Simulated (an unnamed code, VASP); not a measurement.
# H23C11 (amorphous polyisobutylene at 640 K): VASP beside the unnamed code

One calculation is typed for both programs; each brings its own data sets. How far apart do they land? The cell is taken from a series of runs on this material, whose earlier steps may have relaxed, scaled, displaced or heated it; both programs get it as it stands.

Program: the unnamed code. Level of theory: plane waves, with VASP 6.6.1 beside it; r2SCAN with D3(BJ). Results are calculated unless marked as measured.

### 1. Set-up

The cell holds 136 atoms: 44 C and 92 H. Its edges and angles: a = 11.429 Å, b = 11.429 Å, c = 11.429 Å, α = 90.0°, β = 90.0°, γ = 90.0°. As first built, before any earlier steps moved the atoms or strained the cell (in the runner's words): 2 polyisobutylene chains of 5 units placed at random, at 0.691 g/cm^3; overlaps pushed apart, then 20 ps at 800 K with MMFF94 bonds, angles, torsions, charges and radii (Halgren, J. Comput. Chem. 17, 490 (1996)) in harmonic and 12-6 forms; charges of ions scaled by 0.8. Snapshot after 30 ps at 640 K and fixed volume.

### 2. The unnamed code: single point, r2SCAN with D3(BJ)

The unnamed code runs on its default PAW (the set named soft_2) files.

A single point takes one fixed geometry, so differences don't come from the geometry; what else differs is listed under the comparison.

The input, input.yaml:

```yaml
crystal:
  lattice:
    - [11.42893, 0.0, 0.0]
    - [0.0, 11.42893, 0.0]
    - [0.0, 0.0, 11.42893]
  atoms:
    - { symbol: C, position: [0.36452, 0.44446, 0.33948] }
    - { symbol: C, position: [0.44479, 0.4921, 0.4259] }
    - { symbol: C, position: [0.53484, 0.42252, 0.4904] }
    - { symbol: C, position: [0.46217, 0.3485, 0.57176] }
    - { symbol: C, position: [0.60303, 0.51333, 0.55987] }
    - { symbol: C, position: [0.60533, 0.34172, 0.40565] }
    - { symbol: C, position: [0.70312, 0.37239, 0.30508] }
    - { symbol: C, position: [0.71547, 0.26239, 0.24748] }
    - { symbol: C, position: [0.65745, 0.45767, 0.21686] }
    - { symbol: C, position: [0.81855, 0.41769, 0.36644] }
    - { symbol: C, position: [0.94182, 0.38056, 0.34401] }
    - { symbol: C, position: [0.97382, 0.25056, 0.36668] }
    - { symbol: C, position: [0.96577, 0.41236, 0.22103] }
    - { symbol: C, position: [0.02228, 0.45897, 0.41886] }
    - { symbol: C, position: [0.04459, 0.44585, 0.55086] }
    - { symbol: C, position: [0.95067, 0.41554, 0.63506] }
    - { symbol: C, position: [0.12218, 0.32986, 0.55099] }
    - { symbol: C, position: [0.12746, 0.54608, 0.59711] }
    - { symbol: C, position: [0.07614, 0.67077, 0.63409] }
    - { symbol: C, position: [0.97685, 0.73376, 0.56053] }
    - { symbol: C, position: [0.16877, 0.76016, 0.62727] }
    - { symbol: C, position: [0.04529, 0.67046, 0.76675] }
    - { symbol: H, position: [0.3236, 0.36376, 0.37229] }
    - { symbol: H, position: [0.3968, 0.42696, 0.24952] }
    - { symbol: H, position: [0.28965, 0.50185, 0.32227] }
    - { symbol: H, position: [0.38937, 0.52493, 0.49605] }
    - { symbol: H, position: [0.48822, 0.56271, 0.3693] }
    - { symbol: H, position: [0.47133, 0.25969, 0.53896] }
    - { symbol: H, position: [0.37511, 0.35737, 0.58595] }
    - { symbol: H, position: [0.51211, 0.34286, 0.64923] }
[... 100 atom lines left out ...]
    - { symbol: H, position: [0.58502, 0.10406, 0.52937] }
    - { symbol: H, position: [0.50791, 0.06028, 0.6428] }
    - { symbol: H, position: [0.6133, 0.1666, 0.65017] }
    - { symbol: H, position: [0.63699, 0.82056, 0.53752] }
    - { symbol: H, position: [0.75694, 0.87883, 0.48375] }
    - { symbol: H, position: [0.61368, 0.95491, 0.44951] }
kpoints:
  mp_grid: { grid: [1, 1, 1] }
hamiltonian:
  xc: r2scan
  dispersion: d3bj
scf:
  occupations: { method: fixed }
output:
  forces: true
  stress: true
  populations: true
  dos:
    method: { smearing: { sigma: 0.08 } }
    de: 0.1
    projected: { site_lists: { C: [C], H: [H] } }
  eigenvalues: true
  write_density: true
  write_potential: true
  volumetric_format: npy
```

On the command line:

```
$ dft run input.yaml --threads 8 --pin off --max-ram 15872MiB --backend cpu --events-out ev --progress --plain --runs-dir out
```

Numbers of over 12 decimals in the logs are rounded to 6 here.

What it wrote:

```text
Warning: the engine holds no damping parameters fitted to this dispersion correction and functional, so the run takes those fitted to r2scan beside the three-body term, which d3bj leaves out (hamiltonian.dispersion, under Limitations)
Engine: dft, aarch64-unknown-linux-gnu
Pseudopotentials: kind: paw
Pseudopotential: C, paw, valence charge 4, recommended cutoff 500 eV (meta_gga), C.paw
Pseudopotential: H, paw, valence charge 1, recommended cutoff 500 eV (meta_gga), H.paw
Functional definition: r2SCAN
  parameter k0 = 0.174
  parameter k1 = 0.065
  parameter a1 = 4.9479
  exchange = r2scan_x(k0 = k0, k1 = k1, a1 = a1)
  correlation = r2scan_c
Crystal: 136 atoms, lattice volume = 1492.852 Å³
Basis set: ecut = 500 eV, 37993 PW (Γ), exchange–correlation on 360×360×360 points (64 copies of the dense FFT grid, shifted against one another)
Bands: 270, of which v1, the nominal top of the filled ones, is band 134 counted from 1 (133 counted from 0)
Symmetry: 1 space group operations
Space group: P1 (ITA 1), of the structure as read, at distance tolerance 1.1e-4 Å
k-points: 1
Non-local potential: C, projectors of the file, l = 0: 2, l = 1: 2, l = 2: 1
Non-local potential: H, projectors of the file, l = 0: 2, l = 1: 1
PAW form: soft (Blöchl's): semilocal exchange-correlation on the pseudo side does not see the compensation charge
PAW frozen core: C, regenerated for the run's functional (the file was generated under x = pbe(κ = 0.804, μ = 0.219515), c = pbe(β = 0.066725))
PAW one-centre angular grid: C, 302 points (default); XC on 239 of its mesh's 2573 points in the sphere
PAW one-centre angular grid: H, 302 points (default); XC on 160 Gauss nodes
Initial density: superposition of atomic densities (neutral atoms: chi_scale 0, normalization atom), corrected by the library's trained network
Initial wavefunctions: pseudopotential atomic-orbital guess
Functional: x = r2scan, c = r2scan; τ floored in thin density (d = 2e-4 eV/Å³)
SCF iter   1: F=—  HF=-12555.755861 eV  |F-HF|=—  |Δ(HF+E_count)|=         —  Δρ=6.08e-3  dr2=4.72e-1  dr2_τ=9.92e0  ethr=1.77e-3  ⟨swp⟩=4.0  Hψ=949  notcnv=0  defer=130
preconditioner: auto → Resta (q_TF=auto, 2.049 Å⁻¹)  ε∞=2.0  [insulator: Δε(μ)=5.288 eV  Ē_g=15.938 eV  n_scr=202 (ndim 8)  ℏωp=15.7 eV  f_vac=0.348  ε∞_Penn≈2.0]
SCF iter   2: F=—  HF=-12553.714480 eV  |F-HF|=—  |Δ(HF+E_count)|=    2.04e0  Δρ=3.04e-3  dr2=1.08e-1  dr2_τ=6.03e-3  ethr=1.76e-4  ⟨swp⟩=3.0  Hψ=453  notcnv=0  defer=134
SCF iter   3: F=—  HF=-12553.751860 eV  |F-HF|=—  |Δ(HF+E_count)|=   3.74e-2  Δρ=7.14e-4  dr2=1.29e-2  dr2_τ=1.16e-3  ethr=4.01e-5  ⟨swp⟩=3.0  Hψ=243  notcnv=0  defer=134
SCF iter   4: F=—  HF=-12553.765686 eV  |F-HF|=—  |Δ(HF+E_count)|=   1.38e-2  Δρ=2.73e-4  dr2=1.97e-3  dr2_τ=2.51e-4  ethr=4.82e-6  ⟨swp⟩=3.0  Hψ=277  notcnv=0  defer=134
SCF iter   5: F=—  HF=-12553.771176 eV  |F-HF|=—  |Δ(HF+E_count)|=   5.49e-3  Δρ=1.04e-4  dr2=2.63e-4  dr2_τ=1.32e-5  ethr=7.37e-7  ⟨swp⟩=3.0  Hψ=271  notcnv=0  defer=134
SCF iter   6: F=—  HF=-12553.772850 eV  |F-HF|=—  |Δ(HF+E_count)|=   1.67e-3  Δρ=2.20e-5  dr2=1.12e-5  dr2_τ=9.74e-7  ethr=9.79e-8  ⟨swp⟩=3.0  Hψ=264  notcnv=0  defer=134
SCF iter   7: F=—  HF=-12553.774525 eV  |F-HF|=—  |Δ(HF+E_count)|=   1.67e-3  Δρ=1.08e-5  dr2=2.28e-6  dr2_τ=2.56e-7  ethr=4.16e-9  ⟨swp⟩=2.0  Hψ=406  notcnv=0  defer=134
SCF iter   8: F=—  HF=-12553.774533 eV  |F-HF|=—  |Δ(HF+E_count)|=   8.19e-6  Δρ=2.59e-6  dr2=1.43e-7  dr2_τ=1.18e-8  ethr=8.49e-10  ⟨swp⟩=2.0  Hψ=275  notcnv=0  defer=134
SCF iter   9: F=-12553.774535 eV  HF=-12553.774535 eV  |F-HF|=1.61e-7  |Δ(HF+E_count)|=   1.86e-6  Δρ=7.27e-7  dr2=1.36e-8  dr2_τ=9.33e-10  ethr=3.73e-11  ⟨swp⟩=26.0  Hψ=2727  notcnv=0
SCF 1 converged in 9 iterations: F = -12553.774535 eV  dr2 = 1.36e-8
  greatest PAW one-centre occupation: 0.693 electrons in one spin orbital (limit 2), on the C atom at site 7 (counted from 0), in its partial waves of l = 0
[...]
atom  85  C      1.65295104    -3.04839627    -0.33384616
  atom  86  C     -1.32721965    -2.37136184     0.46830768
  atom  87  C      2.08350131     0.12873885    -0.68080255
  atom  88  C      0.73631657    -0.36158751     0.66414400
  atom  89  C      1.88532324     0.74324154     0.24075369
  atom  90  C      1.78950222    -0.21146989    -0.60638911
  atom  91  H     -1.41997237    -0.52667967     0.17612863
  atom  92  H     -0.43381981    -0.64554117    -0.54585434
  atom  93  H     -0.35409627    -0.98223611    -0.60111627
  atom  94  H      0.28678122     1.05605547     1.33734520
  atom  95  H      0.49784528    -0.46889350    -0.04541177
  atom  96  H      0.30943554    -0.68300683     0.37907370
  atom  97  H     -0.16693086    -0.30213687    -0.57455607
  atom  98  H      0.30936435    -0.75464324     0.07692036
  atom  99  H     -1.25478175    -0.46720403    -1.73715135
  atom 100  H     -0.52613718    -0.39011976     0.76957509
  atom 101  H      0.51934968     1.21985623     2.13300943
  atom 102  H      0.56258206    -0.98911235     0.86502460
  atom 103  H      0.81352792     0.56053701    -0.22699166
  atom 104  H      1.49796995    -1.34503832     0.75608784
  atom 105  H     -1.30453339     1.02192136     0.19168998
  atom 106  H      0.06536556     0.47458032     0.60945518
  atom 107  H      0.29324952     1.31832040     0.47982009
  atom 108  H     -0.20364572     0.07529576     0.43557874
[...]
atom 129  H      0.55745192     0.32399981    -0.14203135
  atom 130  H      0.16956537     0.66697397    -0.82223446
  atom 131  H     -0.38777427     0.36229704    -2.48922603
  atom 132  H     -2.20640681    -0.89641261     1.02607678
  atom 133  H      0.30467994     0.25665480     0.88334485
  atom 134  H     -1.25976545    -0.33876728     0.29047819
  atom 135  H     -1.28674727     0.93884041     0.00294060
  atom 136  H      0.80998364    -1.05869774     0.53650459
  max |Σ_I F_I| component: 9.30e-5 eV/Å
--- Stress (GPa, compression-positive) ---
        1.725226       0.740219      -0.189196
        0.740219       1.967616      -0.652485
       -0.189196      -0.652485       1.407714
  P = ⅓ Tr σ = 1.7002 GPa (17.002 kbar)
--- Band table (eV) ---
  k-point 0: bands = [... 130 lower, -3.0794, -3.0146, -2.8778, -2.7975, 2.8469, 3.6726, 3.7656, 3.8232, ... 132 higher]
--- Löwdin populations: 136 sites ---
  site symbol       q [e]
     0      C      4.4379
     1      C      4.2376
     2      C      3.8990
     3      C      4.4958
     4      C      4.4679
     5      C      4.3029
     6      C      3.9002
     7      C      4.4750
     8      C      4.4518
     9      C      4.3035
    10      C      3.9035
    11      C      4.4596
    12      C      4.4766
    13      C      4.2884
    14      C      3.9116
    15      C      4.4269
    16      C      4.4592
    17      C      4.2693
    18      C      3.9011
    19      C      4.4256
    20      C      4.4361
    21      C      4.4396
    22      H      0.8446
    23      H      0.8288
[...]
128      H      0.8291
   129      H      0.8256
   130      H      0.8095
   131      H      0.7927
   132      H      0.8254
   133      H      0.8033
   134      H      0.8338
   135      H      0.8359
  spilling = 0.011640 (of n_electrons = 268.000000)
```

The job ended after 22 s (8 threads of Arm Neoverse V2, shared host; peak memory 3.9 GiB).

The column dr2 measures how far the density is from self-consistency, as an energy; F and HF (Harris–Foulkes) agree once it is small.

### 3. VASP: single point, r2SCAN with D3(BJ)

The same cell, functional and mesh now go to VASP, with its own data sets.

Lines of VASP's logs that name or quote its potential files are left out.

The input, INCAR:

```
SYSTEM = H23C11
PREC = Accurate
ENCUT = 660
EDIFF = 1E-06
NELM = 120
ISMEAR = 0
SIGMA = 0.01
LREAL = Auto
ALGO = Normal
METAGGA = R2SCAN
IVDW = 12
VDW_S6 = 1
VDW_S8 = 0.78981345
VDW_A1 = 0.49484001
VDW_A2 = 5.73083694
LASPH = .TRUE.
NBANDS = 229
LORBIT = 11
LWAVE = .FALSE.
LCHARG = .FALSE.
ISIF = 2
GGA_COMPAT = .FALSE.
EFERMI = MIDGAP
LMIXTAU = .TRUE.
```

The input, POSCAR:

```
H23C11
1.0
   11.4289300000      0.0000000000      0.0000000000
    0.0000000000     11.4289300000      0.0000000000
    0.0000000000      0.0000000000     11.4289300000
C H
44 92
Direct
    0.3645200000      0.4444600000      0.3394800000
    0.4447900000      0.4921000000      0.4259000000
    0.5348400000      0.4225200000      0.4904000000
    0.4621700000      0.3485000000      0.5717600000
    0.6030300000      0.5133300000      0.5598700000
    0.6053300000      0.3417200000      0.4056500000
    0.7031200000      0.3723900000      0.3050800000
    0.7154700000      0.2623900000      0.2474800000
    0.6574500000      0.4576700000      0.2168600000
    0.8185500000      0.4176900000      0.3664400000
    0.9418200000      0.3805600000      0.3440100000
    0.9738200000      0.2505600000      0.3666800000
    0.9657700000      0.4123600000      0.2210300000
    0.0222800000      0.4589700000      0.4188600000
    0.0445900000      0.4458500000      0.5508600000
    0.9506700000      0.4155400000      0.6350600000
    0.1221800000      0.3298600000      0.5509900000
    0.1274600000      0.5460800000      0.5971100000
    0.0761400000      0.6707700000      0.6340900000
    0.9768500000      0.7337600000      0.5605300000
    0.1687700000      0.7601600000      0.6272700000
    0.0452900000      0.6704600000      0.7667500000
    0.1011300000      0.9289200000      0.3048000000
    0.1948700000      0.0103500000      0.2662800000
    0.3245800000      0.9693400000      0.2536900000
    0.3722500000      0.9687000000      0.3759700000
    0.3771700000      0.0787600000      0.1990800000
    0.3410700000      0.8564100000      0.1841500000
    0.3324600000      0.8386600000      0.0530800000
    0.2879500000      0.7102000000      0.0246800000
[... 100 atom lines left out ...]
    0.5850200000      0.1040600000      0.5293700000
    0.5079100000      0.0602800000      0.6428000000
    0.6133000000      0.1666000000      0.6501700000
    0.6369900000      0.8205600000      0.5375200000
    0.7569400000      0.8788300000      0.4837500000
    0.6136800000      0.9549100000      0.4495100000
```

The input, KPOINTS:

```
Automatic mesh
0
Gamma
1 1 1
0 0 0
```

Potentials, in the order of the species: C and H (PBE family, release 64).

On the command line:

```
$ export OMP_NUM_THREADS=3
$ mpirun -np 1 vasp_gam
```

What it wrote:

```text
[banner, memory and clock lines left out]
running    1 mpi-ranks, on    1 nodes
[...]
Offloading initialized ...    1 GPUs detected
[...]
|                                                                             |
|               ----> ADVICE to this user running VASP <----                  |
|                                                                             |
|     You enforced a specific xc type in the INCAR file but a different       |
|     [... a line on the potential file left out ...]
|     I HOPE YOU KNOW WHAT YOU ARE DOING!                                     |
|                                                                             |

 LDA part: xc-table for (None), standard interpolation
 POSCAR, INCAR and KPOINTS ok, starting setup
[...]
entering main loop
       N       E                     dE             d eps       ncg     rms          rms(c)
DAV:   1     0.188577618193E+04    0.18858E+04   -0.14314E+05   466   0.126E+03
DAV:   2    -0.596472874791E+03   -0.24822E+04   -0.23312E+04   599   0.259E+02
DAV:   3    -0.884863528196E+03   -0.28839E+03   -0.28591E+03   588   0.888E+01
DAV:   4    -0.893377372727E+03   -0.85138E+01   -0.84897E+01   604   0.174E+01
[...]
DAV:  21    -0.765960022516E+03   -0.52157E-05   -0.26295E-06   452   0.413E-03    0.126E-03
DAV:  22    -0.765960024133E+03   -0.16170E-05   -0.11900E-06   404   0.282E-03    0.904E-04
DAV:  23    -0.765960024441E+03   -0.30733E-06   -0.29327E-07   372   0.151E-03
   1 F= -.76865881E+03 E0= -.76865881E+03  d E =0.000000E+00
```

Parts of OUTCAR (step 3):

```text
  FREE ENERGIE OF THE ION-ELECTRON SYSTEM (eV)
  ---------------------------------------------------
  free  energy   TOTEN  =      -768.6588133277 eV

  energy  without entropy=     -768.6588133277  energy(sigma->0) =     -768.65881333
```

The run ends at a pressure of 1.81 GPa, with forces up to 6.4 eV/Å.

### 4. Side by side

Known differences besides the potentials themselves: VASP keeps PBE cores, the unnamed code makes them for the functional; fixed occupations in the unnamed code, narrow Gaussian smearing in VASP; the cutoff is 500 eV in the unnamed code and 660 eV in VASP (PREC = Accurate, projectors in real space). Total energies have different zeros and are not compared.

The two programs side by side:

```
              quantity  unnamed  VASP  difference
        pressure (GPa)    1.70   1.81       -0.11
gap on the k mesh (eV)   5.644  5.655      -0.010
```

Forces on 10 of the 136 atoms, those with the largest forces and the largest differences (eV/Å; atoms numbered as in POSCAR):

```
atom        unnamed x, y, z           VASP x, y, z
  C4  3.743, -2.886, -0.676  3.735, -2.847, -0.692
 C12  2.642, -1.217, -3.214  2.618, -1.169, -3.211
 C13  2.971, -5.438, -1.501  2.943, -5.447, -1.492
 C21    2.458, 0.112, 2.823    2.470, 0.114, 2.857
 C34   1.961, -3.387, 0.723   1.976, -3.395, 0.729
 C36   -0.905, 3.792, 2.978   -0.936, 3.788, 2.932
 H70  -1.627, 3.664, -1.115  -1.644, 3.720, -1.137
 H94    0.287, 1.056, 1.337    0.288, 1.113, 1.380
H101    0.519, 1.220, 2.133    0.517, 1.277, 2.180
H131  -0.388, 0.362, -2.489  -0.391, 0.381, -2.557
```

The forces differ by 30 meV/Å r.m.s., which is 2.5 % of the r.m.s. force of 1.209 eV/Å (both taken over all components). A gap on the mesh is an upper bound, since the band edges may lie between its points.

### 5. Results

| Quantity | Value |
| --- | --- |
| r.m.s. force difference (single point, r2SCAN with D3(BJ)) | 2.5 % of the r.m.s. force |

What this shows: The r.m.s. force difference is 2.5 % of the r.m.s. force (single point, r2SCAN with D3(BJ)), within the 3 % picked in this series as the mark of a large difference. Such differences can come from data sets, numerical settings and the points named under the comparisons, not from the functional's error against experiment.

[Lines on the potential files, build, host, timing and source positions are cut from VASP's logs without a mark.]

[Logs are printed without paths, hosts, clocks, repeated set-up lines and the standing remarks that a program may print on its own settings, such as how far it seeks lower states.]

[Hosts, paths, dates, database ids (printed as entryN), source tags and the programs' standing remarks are cut or masked in the printed files.]

[VASP runs that did not converge can be left out without a line of their own.]

[The MMFF94 radii named for the starting cell were scaled by 0.96; in molecules described by MMFF94, hydrogen bound to N, O or S took a small fixed 12-6 site in their place.]
